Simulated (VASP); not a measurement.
# Y2Ti2O7 (Fd-3m) in VASP: electric field gradients with LDA

Aim: the electric field gradients of Y2Ti2O7 with LDA.

Program: VASP 6.6.1. These are calculated values, not measurements. Logs are shortened: lines on timing, memory, paths and dates and some standing lists are left out, and cuts for length are marked.

## Step 1: The cell of the first run

The structure is cubic, space group Fd-3m (No. 227). Conventional cell: a = 10.099 Å, b = 10.099 Å, c = 10.099 Å, α = 90.00°, β = 90.00°, γ = 90.00°. Y (site symmetry -3m) has 8 O at 2.19 to 2.48 Å within 2.9 Å. Ti (site symmetry -3m) has 6 O at 1.96 Å within 2.6 Å. O (site symmetry -43m) has 4 Y at 2.19 Å and 6 O at 2.98 Å within 3.0 Å. Within 2.7 Å of O (site symmetry 2mm) lie 2 Ti at 1.96 Å and 2 Y at 2.48 Å and 4 O at 2.61 Å.

## Step 2: Electric field gradients, LDA

Input file INCAR:

```
SYSTEM = Y2Ti2O7
  ALGO = Normal
  EDIFF = 1E-8
  ENCUT = 520
  GGA = CA
  ISIF = 2
  ISMEAR = 0
  LASPH = .TRUE.
  LCHARG = .FALSE.
  LEFG = .TRUE.
  LREAL = Auto
  LWAVE = .FALSE.
  NBANDS = 105
  NELM = 100
  PREC = Accurate
  SIGMA = 0.01
```

Input file KPOINTS:

```
k-points
0
G
  4 4 4
  0 0 0
```

Input file POSCAR:

```
Y2Ti2O7
1.0
    0.0000000000      5.0493000000      5.0493000000
    5.0493000000      0.0000000000      5.0493000000
    5.0493000000      5.0493000000      0.0000000000
Y Ti O
4 4 14
Direct
    0.6250000000      0.1250000000      0.6250000000
    0.6250000000      0.6250000000      0.1250000000
    0.1250000000      0.6250000000      0.6250000000
    0.6250000000      0.6250000000      0.6250000000
    0.1250000000      0.6250000000      0.1250000000
    0.1250000000      0.1250000000      0.6250000000
    0.6250000000      0.1250000000      0.1250000000
    0.1250000000      0.1250000000      0.1250000000
    0.7500000000      0.7500000000      0.7500000000
    0.5000000000      0.5000000000      0.5000000000
    0.0450244027      0.0450244027      0.4549755973
    0.7950244027      0.2049755973      0.2049755973
    0.4549755973      0.4549755973      0.0450244027
    0.2049755973      0.7950244027      0.7950244027
    0.7950244027      0.7950244027      0.2049755973
    0.0450244027      0.4549755973      0.0450244027
    0.2049755973      0.2049755973      0.7950244027
    0.4549755973      0.0450244027      0.4549755973
    0.7950244027      0.2049755973      0.7950244027
    0.4549755973      0.0450244027      0.0450244027
    0.2049755973      0.7950244027      0.2049755973
    0.0450244027      0.4549755973      0.4549755973
```

Potentials or basis: VASP PAW LDA potentials, release 64 (Y_sv, Ti_sv, O).

Launch:

```
> cat potpaw_LDA.64/Y_sv/POTCAR potpaw_LDA.64/Ti_sv/POTCAR potpaw_LDA.64/O/POTCAR > POTCAR
> mpirun -np 1 vasp_std > vasp.out
```

OUTCAR:

```text
SYSTEM = Y2Ti2O7
   EDIFF = 1E-8
   ENCUT = 520
   GGA = CA
   ISIF = 2
   ISMEAR = 0
   LASPH = .TRUE.
   LREAL = Auto
   NELM = 100
   PREC = Accurate

 ion  position               nearest neighbor table
   1  0.625  0.125  0.625-   9 2.19  10 2.19  11 2.48  12 2.48  17 2.48  18 2.48  19 2.48  20 2.48
                             7 3.57   4 3.57   6 3.57   2 3.57   7 3.57   8 3.57   2 3.57   3 3.57
   2  0.625  0.625  0.125-   9 2.19  10 2.19  12 2.48  13 2.48  15 2.48  16 2.48  20 2.48  21 2.48
                             7 3.57   4 3.57   5 3.57   1 3.57   3 3.57   4 3.57   1 3.57   7 3.57
   3  0.125  0.625  0.625-   9 2.19  10 2.19  11 2.48  14 2.48  16 2.48  17 2.48  21 2.48  22 2.48
                             6 3.57   4 3.57   5 3.57   2 3.57   5 3.57   8 3.57   1 3.57   6 3.57
   4  0.625  0.625  0.625-   9 2.19  10 2.19  13 2.48  14 2.48  15 2.48  18 2.48  19 2.48  22 2.48
                             3 3.57   1 3.57   2 3.57   2 3.57   5 3.57   7 3.57   1 3.57   6 3.57
   5  0.125  0.625  0.125-  14 1.96  16 1.96  21 1.96  22 1.96  15 1.96  13 1.96   2 3.57   3 3.57
                             3 3.57   4 3.57   2 3.57   4 3.57
   6  0.125  0.125  0.625-  14 1.96  18 1.96  19 1.96  22 1.96  17 1.96  11 1.96   1 3.57   3 3.57
                             3 3.57   4 3.57   1 3.57   4 3.57
   7  0.625  0.125  0.125-  12 1.96  18 1.96  19 1.96  20 1.96  15 1.96  13 1.96   1 3.57   2 3.57
                             1 3.57   4 3.57   2 3.57   4 3.57
   8  0.125  0.125  0.125-  12 1.96  16 1.96  20 1.96  21 1.96  11 1.96  17 1.96   1 3.57   3 3.57
                             2 3.57   3 3.57   1 3.57   2 3.57
   9  0.750  0.750  0.750-   1 2.19   2 2.19   3 2.19   4 2.19
  10  0.500  0.500  0.500-   1 2.19   2 2.19   3 2.19   4 2.19
  11  0.045  0.045  0.455-   6 1.96   8 1.96   1 2.48   3 2.48
  12  0.795  0.205  0.205-   7 1.96   8 1.96   1 2.48   2 2.48
  13  0.455  0.455  0.045-   5 1.96   7 1.96   2 2.48   4 2.48
  14  0.205  0.795  0.795-   5 1.96   6 1.96   3 2.48   4 2.48
  15  0.795  0.795  0.205-   5 1.96   7 1.96   2 2.48   4 2.48
  16  0.045  0.455  0.045-   5 1.96   8 1.96   2 2.48   3 2.48
  17  0.205  0.205  0.795-   6 1.96   8 1.96   1 2.48   3 2.48
  18  0.455  0.045  0.455-   6 1.96   7 1.96   1 2.48   4 2.48
  19  0.795  0.205  0.795-   6 1.96   7 1.96   1 2.48   4 2.48
  20  0.455  0.045  0.045-   7 1.96   8 1.96   1 2.48   2 2.48
  21  0.205  0.795  0.205-   5 1.96   8 1.96   2 2.48   3 2.48
  22  0.045  0.455  0.455-   5 1.96   6 1.96   3 2.48   4 2.48

  LATTYP: Found a face centered cubic cell.
 ALAT       =    10.0986000000

  Lattice vectors:

 A1 = (   0.0000000000,   5.0493000000,   5.0493000000)
 A2 = (   5.0493000000,   0.0000000000,   5.0493000000)
 A3 = (   5.0493000000,   5.0493000000,   0.0000000000)

Analysis of symmetry for initial positions (statically):
=====================================================================
 Subroutine PRICEL returns:
 Original cell was already a primitive cell.

 Routine SETGRP: Setting up the symmetry group for a
 face centered cubic supercell.

 Subroutine GETGRP returns: Found 48 space group operations
 (whereof 24 operations were pure point group operations)
 out of a pool of 48 trial point group operations.

The static configuration has the point symmetry T_d .
 The point group associated with its full space group is O_h .

Analysis of symmetry for dynamics (positions and initial velocities):
=====================================================================
 Subroutine PRICEL returns:
 Original cell was already a primitive cell.

 Routine SETGRP: Setting up the symmetry group for a
 face centered cubic supercell.

 Subroutine GETGRP returns: Found 48 space group operations
 (whereof 24 operations were pure point group operations)
 out of a pool of 48 trial point group operations.

The dynamic configuration has the point symmetry T_d .
 The point group associated with its full space group is O_h .

 Subroutine INISYM returns: Found 48 space group operations
 (whereof 24 operations are pure point group operations),
 and found     1 'primitive' translations

----------------------------------------------------------------------------------------

                                     Primitive cell

  volume of cell :     257.4682

  direct lattice vectors                    reciprocal lattice vectors
     0.000000000  5.049300000  5.049300000    -0.099023627  0.099023627  0.099023627
     5.049300000  0.000000000  5.049300000     0.099023627 -0.099023627  0.099023627
[... 126 lines left out ...]
   IMIX   =      4    mixing-type and parameters
     AMIX     =   0.40;   BMIX     =  1.00
     AMIX_MAG =   1.60;   BMIX_MAG =  1.00
  volume/ion in A,a.u.               =      11.70        78.98
  Fermi-wavevector in a.u.,A,eV,Ry     =   1.442130  2.725231 28.296584  2.079740
  Thomas-Fermi vector in A             =   2.560685
   LORBIT       =      0    0 simple, 1 ext, 2 COOP (PROOUT), +10 PAW based schemes
   GGA     = CA    functional components
   LHFCALC =     F    Hartree Fock is set to
   AEXX    =    0.0000 exact exchange contribution
   IVDW    =     0    specifies the selected vdW correction
   LEPSILON=     F    determine dielectric tensor
   LRPA    =     F    only Hartree local field effects (RPA)
 non-spin polarized calculation
 Gauss-broadening in eV      SIGMA  =   0.01
  energy-cutoff  :      520.00
  volume of cell :      257.47
 maximum number of plane-waves:      6971
 NGX is ok and might be reduce to    54
   NGX = 27   NGY = 27   NGZ = 27

 number of electron     176.0000035 magnetization

 Free energy of the ion-electron system (eV)
  ---------------------------------------------------
  ext. energy  EPLUGINS =         0.00000000
  ---------------------------------------------------
  free energy    TOTEN  =      -218.33902179 eV

  energy without entropy =     -218.33902179  energy(sigma->0) =     -218.33902179

 E-fermi :   3.6175     XC(G=0): -11.7380

 val. band max:        3.5212225298   @ k =   0.5000   0.5000   0.0000
 cond. band min:       6.2805506204   @ k =   0.0000   0.0000   0.0000
 fundamental gap:      2.7593280906
 Fermi energy:         3.6174811059

 k-point     1 :       0.0000    0.0000    0.0000
  band No.  band energies     occupation
      1     -52.0932      2.00000
      2     -52.0837      2.00000
      3     -52.0837      2.00000
      4     -52.0837      2.00000
      5     -36.5528      2.00000
      6     -36.4828      2.00000
[... 813 lines left out ...]
     99       7.5437      0.00000
    100       7.5437      0.00000
 [bands above 100 left out]

------------------------ aborting loop because EDIFF is reached ----------------------------------------

  FORCE on cell =-STRESS in cart. coord.  units (eV):
  Direction    XX          YY          ZZ          XY          YZ          ZX
  --------------------------------------------------------------------------------------
  -------------------------------------------------------------------------------------
  Total      -12.3086277    -12.3086277    -12.3086277      0.0000000      0.0000000     -0.0000000
  in kB      -76.5943436    -76.5943436    -76.5943436      0.0000000      0.0000000     -0.0000000
  external PRESSURE =     -76.5943436 kB  Pullay stress =       0.0000000 kB

 VOLUME and BASIS-vectors are now :
 -----------------------------------------------------------------------------
  energy-cutoff  :      520.00
  volume of cell :      257.47
      direct lattice vectors                 reciprocal lattice vectors
     0.000000000  5.049300000  5.049300000    -0.099023627  0.099023627  0.099023627
     5.049300000  0.000000000  5.049300000     0.099023627 -0.099023627  0.099023627
     5.049300000  5.049300000  0.000000000     0.099023627  0.099023627 -0.099023627

 POSITION                                       TOTAL-FORCE (eV/Angst)
 -----------------------------------------------------------------------------------
      3.78697      6.31162      3.78697        -0.000000      0.000000     -0.000000
      3.78697      3.78697      6.31162        -0.000000      0.000000     -0.000000
      6.31162      3.78697      3.78697        -0.000000      0.000000     -0.000000
      6.31162      6.31162      6.31162        -0.000000      0.000000     -0.000000
      3.78697      1.26232      3.78697        -0.000000      0.000000     -0.000000
      3.78697      3.78697      1.26232        -0.000000      0.000000     -0.000000
[... 14 lines left out ...]
      5.04930      2.06997      5.04930        -0.000000     -0.023388     -0.000000
      4.59462      2.52465      2.52465        -0.023388     -0.000000     -0.000000
 -----------------------------------------------------------------------------------
    total drift:                                0.000000      0.000000     -0.000000

  FREE ENERGIE OF THE ION-ELECTRON SYSTEM (eV)
  ---------------------------------------------------
  free  energy   TOTEN  =      -218.3390217888 eV

  energy  without entropy=     -218.3390217888  energy(sigma->0) =     -218.33902179

 Electric field gradients (V/A^2)
---------------------------------------------------------------------
 ion       V_xx      V_yy      V_zz      V_xy      V_xz      V_yz
---------------------------------------------------------------------
   1       0.000    -0.000     0.000    63.668   -63.668    63.668
   2       0.000     0.000    -0.000   -63.668    63.668    63.668
   3      -0.000     0.000     0.000    63.668    63.668   -63.668
   4       0.000    -0.000     0.000   -63.667   -63.667   -63.667
   5      -0.000     0.000    -0.000   -21.411    21.410   -21.411
   6      -0.000    -0.000     0.000    21.410   -21.411   -21.411
[... 14 lines left out ...]
  21      -5.815    11.630    -5.815     0.001     0.565     0.001
  22      11.630    -5.815    -5.815     0.001     0.001    -0.564
---------------------------------------------------------------------

 Electric field gradients after diagonalization (V/A^2)
 (convention: |V_zz| > |V_xx| > |V_yy|)
----------------------------------------------------------------------
 ion       V_xx      V_yy      V_zz     asymmetry (V_yy - V_xx)/ V_zz
----------------------------------------------------------------------
   1      63.668    63.667  -127.335       0.000
   2      63.668    63.667  -127.335       0.000
   3      63.668    63.667  -127.335       0.000
   4      63.667    63.667  -127.335       0.000
   5     -21.411   -21.410    42.821       0.000
   6     -21.411   -21.410    42.821       0.000
[... 14 lines left out ...]
  21      -6.380    -5.249    11.630       0.097
  22      -6.379    -5.250    11.630       0.097
----------------------------------------------------------------------

           NMR quadrupolar parameters

 Cq : quadrupolar parameter    Cq=e*Q*V_zz/h
 eta: asymmetry parameters     (V_yy - V_xx)/ V_zz
 Q  : nuclear electric quadrupole moment in mb (millibarn)
----------------------------------------------------------------------
 ion       Cq(MHz)       eta       Q (mb)
----------------------------------------------------------------------
   1      -0.308       0.000       1.000
   2      -0.308       0.000       1.000
   3      -0.308       0.000       1.000
   4      -0.308       0.000       1.000
   5       0.104       0.000       1.000
   6       0.104       0.000       1.000
[... 14 lines left out ...]
  21       0.028       0.097       1.000
  22       0.028       0.097       1.000
----------------------------------------------------------------------
```

Wall time 24 min (1 thread of AMD EPYC 7R43 (Zen 3), shared host); peak memory 0.35 GiB.

What came out:

- Free energy: -218.3390 eV
- Pressure: -7.7 GPa
- Largest force: 0.023 eV/Å
- Band gap on the k mesh: 2.76 eV (least direct gap 2.77 eV)
- Largest electric field gradient by atom: Y -127.3; Ti +42.8; O +0.0, +11.6 (each value once) V/Å²

Forces on the atoms (eV/Å):
```
Y    0.000  0.000  0.000
Y    0.000  0.000  0.000
Y    0.000  0.000  0.000
Y    0.000  0.000  0.000
Ti   0.000  0.000  0.000
Ti   0.000  0.000  0.000
Ti   0.000  0.000  0.000
Ti   0.000  0.000  0.000
O    0.000  0.000  0.000
O    0.000  0.000  0.000
O    0.000  0.000  0.023
O   -0.023  0.000  0.000
O    0.000  0.000 -0.023
O    0.023  0.000  0.000
O    0.000  0.000  0.023
O    0.000  0.023  0.000
O    0.000  0.000 -0.023
O    0.000 -0.023  0.000
O    0.000  0.023  0.000
O    0.023  0.000  0.000
O    0.000 -0.023  0.000
O   -0.023  0.000  0.000
```

Levels at points of the mesh, in eV from the valence-band top:
| k point | band 84 | band 85 | band 86 | band 87 | band 88 | band 89 | band 90 | band 91 | band 92 | band 93 |
| --- | --- | --- | --- | --- | --- | --- | --- | --- | --- | --- |
| (0.00, 0.00, 0.00) | -0.84 | -0.84 | -0.01 | -0.01 | -0.01 | 2.76 | 2.76 | 2.91 | 2.96 | 2.96 |
| (0.50, 0.00, 0.00) | -0.53 | -0.48 | -0.48 | -0.38 | -0.38 | 2.97 | 2.97 | 3.10 | 3.12 | 3.26 |
| (0.50, 0.50, 0.00) | -0.88 | -0.57 | -0.57 | 0.00 | 0.00 | 3.13 | 3.13 | 3.24 | 3.24 | 3.31 |

Electric field gradients, principal values (V/Å²):
```tsv
atom	least	middle	greatest (by size)
1 Y	63.667	63.668	-127.335
2 Y	63.667	63.668	-127.335
3 Y	63.667	63.668	-127.335
4 Y	63.667	63.667	-127.335
5 Ti	-21.410	-21.411	42.821
6 Ti	-21.410	-21.411	42.821
7 Ti	-21.410	-21.411	42.821
8 Ti	-21.410	-21.410	42.819
9 O	-0.001	-0.001	0.003
10 O	-0.001	-0.001	0.003
11 O	-5.249	-6.380	11.630
12 O	-5.249	-6.380	11.630
13 O	-5.250	-6.379	11.630
14 O	-5.250	-6.379	11.630
15 O	-5.250	-6.379	11.630
16 O	-5.249	-6.380	11.630
17 O	-5.249	-6.380	11.630
18 O	-5.250	-6.379	11.630
19 O	-5.250	-6.379	11.630
20 O	-5.249	-6.380	11.630
21 O	-5.249	-6.380	11.630
22 O	-5.250	-6.379	11.630
```

Caveat: the cell stands under tension; without QUAD_EFG the Cq values of the log hold for a quadrupole moment of 1 mb, not for the nuclei. A k mesh can miss the band edges.
